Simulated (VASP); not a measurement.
A run of VASP 6.6.1 is set up as follows.

INCAR

```
  PREC = Accurate
  ENCUT = 600
  EDIFF = 1E-6
  ISMEAR = -1
  SIGMA = 0.05
  LREAL = False
  LASPH = True
  NELM = 60
  ALGO = Normal
  ISIF = 3
  LWAVE = False
  LCHARG = False
  GGA = PS
  IBRION = 2
  NSW = 40
  EDIFFG = -0.01
  KPAR = 2
```

Contents of KPOINTS:

```
regular mesh
0
Gamma
  8 8 4
```

POSCAR

```
TiAs
1.0
    3.6801875022      0.0000000000      0.0000000000
   -1.8400937511      3.1871358676      0.0000000000
    0.0000000000      0.0000000000      6.0236670400
As Ti
2 2
Direct
    0.3333333333      0.6666666667      0.2500000000
    0.6666666667      0.3333333333      0.7500000000
    0.0000000000      0.0000000000      0.0000000000
    0.0000000000      0.0000000000      0.5000000000
```

Potentials or basis: VASP PAW PBE potentials, release 64 (As, Ti_sv).

Launch:

```console
$ cat potpaw_PBE.64/As/POTCAR potpaw_PBE.64/Ti_sv/POTCAR > POTCAR
$ mpirun -np 2 vasp_std > vasp.out
```

Question: Predict the space group after relaxing (to 0.05 Å).

Answer: P6_3/mmc (No. 194).

Question: What does it give for the relaxed cell?

Answer: a = 3.603 Å, b = 3.603 Å, c = 6.087 Å, α = 90.00°, β = 90.00°, γ = 120.00°.

The path:
| step | energy change (eV) | largest force (eV/Å) | pressure (GPa) | volume (Å³) |
| --- | --- | --- | --- | --- |
| 1 | 0.0000 | 0.0000 | -3.34 | 70.65 |
| 2 | -0.0115 | 0.0000 | 3.38 | 66.95 |
| 3 | -0.0256 | 0.0000 | 0.36 | 68.49 |
| 4 | -0.0321 | 0.0000 | 0.18 | 68.47 |
| 5 | -0.0340 | 0.0000 | 0.05 | 68.45 |
| 6 | -0.0340 | 0.0000 | 0.02 | 68.45 |

Caveat: the PAW data sets were made with another functional, which shifts forces and pressure a little.

Run time: the PBEsol cell relaxation behind this (4 atoms in its input) needed 1.8 min on 2 MPI ranks of Intel Xeon Platinum 8259CL (Skylake/Cascade Lake). The host was shared, so the time is rough.
